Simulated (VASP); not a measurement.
# K3SO4F (I4/mcm) in VASP: electric field gradients with LDA

Aim: the electric field gradients of K3SO4F with LDA.

Program: VASP 6.6.1. These are calculated values, not measurements. Logs are shortened: lines on timing, memory, paths and dates and some standing lists are left out, and cuts for length are marked.

## Step 1: The cell of the first run

Symmetry: I4/mcm, No. 140, tetragonal system. Conventional cell: a = 7.390 Å, b = 7.390 Å, c = 11.064 Å, α = 90.00°, β = 90.00°, γ = 90.00°. Within 3.5 Å of K (site symmetry m2m) lie 2 F at 2.68 Å and 6 O at 2.75 to 3.02 Å and 2 S at 3.42 Å. K (site symmetry 422) has 2 F at 2.77 Å and 8 O at 3.09 Å within 3.6 Å. S (site symmetry -42m) has 4 O at 1.50 Å within 2.0 Å. Within 2.0 Å of O (site symmetry m) lie 1 S at 1.50 Å. F (site symmetry 4/m) has 6 K at 2.68 to 2.77 Å within 3.5 Å.

## Step 2: Electric field gradients, LDA

INCAR reads:

```
PREC = Accurate ; ENCUT = 520
EDIFF = 1E-8 ; ISMEAR = -1
SIGMA = 0.02 ; LREAL = Auto
LASPH = T ; NELM = 100
ALGO = Normal ; ISIF = 2
LWAVE = F ; LCHARG = F
LEFG = T ; NBANDS = 79
LUSENCCL = F
```

KPOINTS reads:

```
Automatic mesh
0
Gamma
  5 5 5
```

POSCAR reads:

```
K3SO4F
1.0
   -3.6950100000      3.6950100000      5.5321500000
    3.6950100000     -3.6950100000      5.5321500000
    3.6950100000      3.6950100000     -5.5321500000
K S O F
6 2 8 2
Direct
    0.1929620000      0.6929620000      0.8859240000
    0.7500000000      0.7500000000      0.0000000000
    0.3070380000      0.1929620000      0.5000000000
    0.8070380000      0.3070380000      0.1140760000
    0.6929620000      0.8070380000      0.5000000000
    0.2500000000      0.2500000000      0.0000000000
    0.7500000000      0.2500000000      0.5000000000
    0.2500000000      0.7500000000      0.5000000000
    0.0549000000      0.7874010000      0.5000000000
    0.4451000000      0.9451000000      0.7325010000
    0.7874010000      0.2874010000      0.7325010000
    0.2125990000      0.7125990000      0.2674990000
    0.2874010000      0.5549000000      0.5000000000
    0.5549000000      0.0549000000      0.2674990000
    0.7125990000      0.4451000000      0.5000000000
    0.9451000000      0.2125990000      0.5000000000
    0.5000000000      0.5000000000      0.0000000000
    0.0000000000      0.0000000000      0.0000000000
```

Potentials or basis: VASP PAW LDA potentials, release 64 (K_sv, S, O, F).

Command:

```bash
cat potpaw_LDA.64/K_sv/POTCAR potpaw_LDA.64/S/POTCAR potpaw_LDA.64/O/POTCAR potpaw_LDA.64/F/POTCAR > POTCAR
mpirun -np 1 vasp_std > vasp.out
```

OUTCAR:

```text
PREC = Accurate
   ENCUT = 520
   EDIFF = 1E-8
   ISMEAR = -1
   LREAL = Auto
   LASPH = T
   NELM = 100
   ISIF = 2

 ion  position               nearest neighbor table
   1  0.193  0.693  0.886-  17 2.68  18 2.68  12 2.75  14 2.75   3 3.79   5 3.79   3 3.79   5 3.79

   2  0.750  0.750  0.000-  17 2.77  18 2.77
   3  0.307  0.193  0.500-  17 2.68  18 2.68  13 2.75  16 2.75   4 3.79   1 3.79   1 3.79   4 3.79

   4  0.807  0.307  0.114-  17 2.68  18 2.68  10 2.75  11 2.75   3 3.79   5 3.79   5 3.79   3 3.79

   5  0.693  0.807  0.500-  18 2.68  17 2.68   9 2.75  15 2.75   4 3.79   1 3.79   4 3.79   1 3.79

   6  0.250  0.250  0.000-  17 2.77  18 2.77
   7  0.750  0.250  0.500-  11 1.50  14 1.50  15 1.50  16 1.50
   8  0.250  0.750  0.500-   9 1.50  10 1.50  12 1.50  13 1.50
   9  0.055  0.787  0.500-   8 1.50   5 2.75
  10  0.445  0.945  0.733-   8 1.50   4 2.75
  11  0.787  0.287  0.733-   7 1.50   4 2.75
  12  0.213  0.713  0.267-   8 1.50   1 2.75
  13  0.287  0.555  0.500-   8 1.50   3 2.75
  14  0.555  0.055  0.267-   7 1.50   1 2.75
  15  0.713  0.445  0.500-   7 1.50   5 2.75
  16  0.945  0.213  0.500-   7 1.50   3 2.75
  17  0.500  0.500  0.000-   1 2.68   4 2.68   5 2.68   3 2.68   6 2.77   2 2.77
  18  0.000  0.000  0.000-   1 2.68   3 2.68   4 2.68   5 2.68   6 2.77   2 2.77

  LATTYP: Found a body centered tetragonal cell.
 ALAT       =     7.3900200000
 C/A-ratio  =     1.4971948655

  Lattice vectors:

 A1 = (  -3.6950100000,   3.6950100000,   5.5321500000)
 A2 = (   3.6950100000,  -3.6950100000,   5.5321500000)
 A3 = (   3.6950100000,   3.6950100000,  -5.5321500000)

Analysis of symmetry for initial positions (statically):
=====================================================================
 Subroutine PRICEL returns:
 Original cell was already a primitive cell.

 Routine SETGRP: Setting up the symmetry group for a
 body centered tetragonal supercell.

 Subroutine GETGRP returns: Found 16 space group operations
 (whereof  8 operations were pure point group operations)
 out of a pool of 16 trial point group operations.

The static configuration has the point symmetry C_4h.
 The point group associated with its full space group is D_4h.
[... 1616 lines left out ...]

------------------------ aborting loop because EDIFF is reached ----------------------------------------

  FORCE on cell =-STRESS in cart. coord.  units (eV):
  Direction    XX          YY          ZZ          XY          YZ          ZX
  --------------------------------------------------------------------------------------
  -------------------------------------------------------------------------------------
  Total      -10.5843338    -10.5843338    -10.5846159      0.0000000     -0.0000000      0.0000000
  in kB      -56.1292107    -56.1292107    -56.1307067      0.0000000     -0.0000000      0.0000000
  external PRESSURE =     -56.1297094 kB  Pullay stress =       0.0000000 kB

 VOLUME and BASIS-vectors are now :
 -----------------------------------------------------------------------------
  energy-cutoff  :      520.00
  volume of cell :      302.12
      direct lattice vectors                 reciprocal lattice vectors
    -3.695010000  3.695010000  5.532150000     0.000000000  0.135317631  0.090380774
     3.695010000 -3.695010000  5.532150000     0.135317631  0.000000000  0.090380774
     3.695010000  3.695010000 -5.532150000     0.135317631  0.135317631  0.000000000

 POSITION                                       TOTAL-FORCE (eV/Angst)
 -----------------------------------------------------------------------------------
      5.12100      1.42599      0.00000         0.023351      0.023351     -0.000000
      0.00000      0.00000      8.29822        -0.000000      0.000000     -0.000000
      1.42599      2.26902      0.00000         0.023351     -0.023351     -0.000000
     -1.42599      2.26902      5.53215        -0.023351     -0.023351     -0.000000
      2.26902      1.42599      5.53215        -0.023351      0.023351     -0.000000
      0.00000      0.00000      2.76607        -0.000000      0.000000     -0.000000
[... 10 lines left out ...]
      0.00000      0.00000      5.53215        -0.000000      0.000000     -0.000000
      0.00000      0.00000      0.00000        -0.000000      0.000000     -0.000000
 -----------------------------------------------------------------------------------
    total drift:                               -0.000000     -0.000000      0.000000

  FREE ENERGIE OF THE ION-ELECTRON SYSTEM (eV)
  ---------------------------------------------------
  free  energy   TOTEN  =      -105.0369066962 eV

  energy  without entropy=     -105.0369066962  energy(sigma->0) =     -105.03690670

 Electric field gradients (V/A^2)
---------------------------------------------------------------------
 ion       V_xx      V_yy      V_zz      V_xy      V_xz      V_yz
---------------------------------------------------------------------
   1      -6.745    -6.745    13.490    12.265     0.000     0.000
   2       6.729     6.729   -13.457     0.001     0.000     0.000
   3      -6.745    -6.745    13.490   -12.264     0.000     0.000
   4      -6.745    -6.745    13.490    12.265     0.000     0.000
   5      -6.745    -6.745    13.490   -12.264     0.000     0.000
   6       6.729     6.729   -13.457     0.001     0.000     0.000
[... 10 lines left out ...]
  17      -1.837    -1.837     3.673     0.007     0.005     0.005
  18      -1.837    -1.837     3.673     0.007     0.005     0.005
---------------------------------------------------------------------

 Electric field gradients after diagonalization (V/A^2)
 (convention: |V_zz| > |V_xx| > |V_yy|)
----------------------------------------------------------------------
 ion       V_xx      V_yy      V_zz     asymmetry (V_yy - V_xx)/ V_zz
----------------------------------------------------------------------
   1      13.490     5.520   -19.010       0.419
   2       6.729     6.728   -13.457       0.000
   3      13.490     5.519   -19.009       0.419
   4      13.490     5.520   -19.010       0.419
   5      13.490     5.519   -19.009       0.419
   6       6.729     6.728   -13.457       0.000
[... 10 lines left out ...]
  17      -1.844    -1.830     3.673       0.004
  18      -1.844    -1.830     3.673       0.004
----------------------------------------------------------------------

           NMR quadrupolar parameters

 Cq : quadrupolar parameter    Cq=e*Q*V_zz/h
 eta: asymmetry parameters     (V_yy - V_xx)/ V_zz
 Q  : nuclear electric quadrupole moment in mb (millibarn)
----------------------------------------------------------------------
 ion       Cq(MHz)       eta       Q (mb)
----------------------------------------------------------------------
   1      -0.046       0.419       1.000
   2      -0.033       0.000       1.000
   3      -0.046       0.419       1.000
   4      -0.046       0.419       1.000
   5      -0.046       0.419       1.000
   6      -0.033       0.000       1.000
[... 10 lines left out ...]
  17       0.009       0.004       1.000
  18       0.009       0.004       1.000
----------------------------------------------------------------------
```

OSZICAR:

```text
N       E                     dE             d eps       ncg     rms          rms(c)
DAV:   1     0.114271037475E+04    0.11427E+04   -0.64804E+04  2844   0.154E+03
DAV:   2    -0.167613389290E+02   -0.11595E+04   -0.11202E+04  3465   0.449E+02
DAV:   3    -0.115382058218E+03   -0.98621E+02   -0.98122E+02  3656   0.121E+02
DAV:   4    -0.119169783733E+03   -0.37877E+01   -0.37776E+01  4352   0.256E+01
DAV:   5    -0.119346692942E+03   -0.17691E+00   -0.17683E+00  4552   0.379E+00    0.595E+01
DAV:   6    -0.105250538083E+03    0.14096E+02   -0.65977E+01  3602   0.262E+01    0.352E+01
DAV:   7    -0.105150014781E+03    0.10052E+00   -0.52706E+00  3792   0.822E+00    0.830E+00
DAV:   8    -0.105057337675E+03    0.92677E-01   -0.29842E-01  4008   0.210E+00    0.261E+00
DAV:   9    -0.105036979970E+03    0.20358E-01   -0.64207E-02  3752   0.878E-01    0.711E-01
DAV:  10    -0.105036737036E+03    0.24293E-03   -0.15769E-02  3912   0.388E-01    0.320E-01
DAV:  11    -0.105036904100E+03   -0.16706E-03   -0.11564E-03  4696   0.103E-01    0.103E-01
DAV:  12    -0.105036909722E+03   -0.56214E-05   -0.16539E-04  3752   0.520E-02    0.783E-02
DAV:  13    -0.105036907108E+03    0.26138E-05   -0.44434E-05  3664   0.242E-02    0.181E-02
DAV:  14    -0.105036906749E+03    0.35856E-06   -0.66912E-06  3584   0.771E-03    0.505E-03
DAV:  15    -0.105036906710E+03    0.39543E-07   -0.63264E-07  4440   0.303E-03    0.432E-03
DAV:  16    -0.105036906695E+03    0.14324E-07   -0.10460E-07  3488   0.130E-03    0.170E-03
DAV:  17    -0.105036906696E+03   -0.80308E-09   -0.70632E-09  2232   0.390E-04
   1 F= -.10503691E+03 E0= -.10503691E+03  d E =-.186292E-12
```

stdout:

```text
Offloading initialized ...    1 GPUs detected
 POSCAR found type information on POSCAR K S O F
 POSCAR found :  4 types and      18 ions
 scaLAPACK will be used selectively (only on CPU)
 LDA part: xc-table for (Slater(with rela. corr.)+CA(PZ))
 , standard interpolation
 POSCAR, INCAR and KPOINTS ok, starting setup
 FFT: planning ... GRIDC
 FFT: planning ... GRID_SOFT
 FFT: planning ... GRID
 WAVECAR not read
 entering main loop
ion   1

ion   2

ion   3

ion   4

ion   5

ion   6

ion   7

ion   8

ion   9

ion  10

ion  11

ion  12

ion  13

ion  14

ion  15

ion  16

ion  17

ion  18
```

It took 4 min on 1 × NVIDIA H100 80GB with 1 thread of AMD EPYC 7R13 (Zen 3), shared host; peak memory 1.6 GiB.

Results:

- Free energy: -105.0369 eV
- Pressure: -5.6 GPa
- Largest force: 0.615 eV/Å
- Band gap on the k mesh: 4.90 eV, indirect (least direct gap 4.99 eV)

Forces on the atoms (eV/Å):
```
K    0.023  0.023  0.000
K    0.000  0.000  0.000
K    0.023 -0.023  0.000
K   -0.023 -0.023  0.000
K   -0.023  0.023  0.000
K    0.000  0.000  0.000
S    0.000  0.000  0.000
S    0.000  0.000  0.000
O   -0.368  0.368  0.328
O   -0.368 -0.368 -0.328
O   -0.368 -0.368  0.328
O    0.368  0.368 -0.328
O    0.368 -0.368  0.328
O    0.368  0.368  0.328
O   -0.368  0.368 -0.328
O    0.368 -0.368 -0.328
F    0.000  0.000  0.000
F    0.000  0.000  0.000
```

Electric field gradients, principal values (V/Å²):
```csv
atom,least,middle,greatest (by size)
1 K,5.520,13.490,-19.010
2 K,6.728,6.729,-13.457
3 K,5.519,13.490,-19.009
4 K,5.520,13.490,-19.010
5 K,5.519,13.490,-19.009
6 K,6.728,6.729,-13.457
7 S,1.247,1.249,-2.496
8 S,1.247,1.249,-2.496
9 O,-60.361,-68.305,128.666
10 O,-60.362,-68.304,128.666
11 O,-60.362,-68.305,128.666
12 O,-60.362,-68.305,128.666
13 O,-60.361,-68.305,128.666
14 O,-60.362,-68.304,128.666
15 O,-60.361,-68.305,128.666
16 O,-60.361,-68.305,128.666
17 F,-1.830,-1.844,3.673
18 F,-1.830,-1.844,3.673
```

Caveat: without QUAD_EFG the Cq values of the log hold for a quadrupole moment of 1 mb, not for the nuclei.
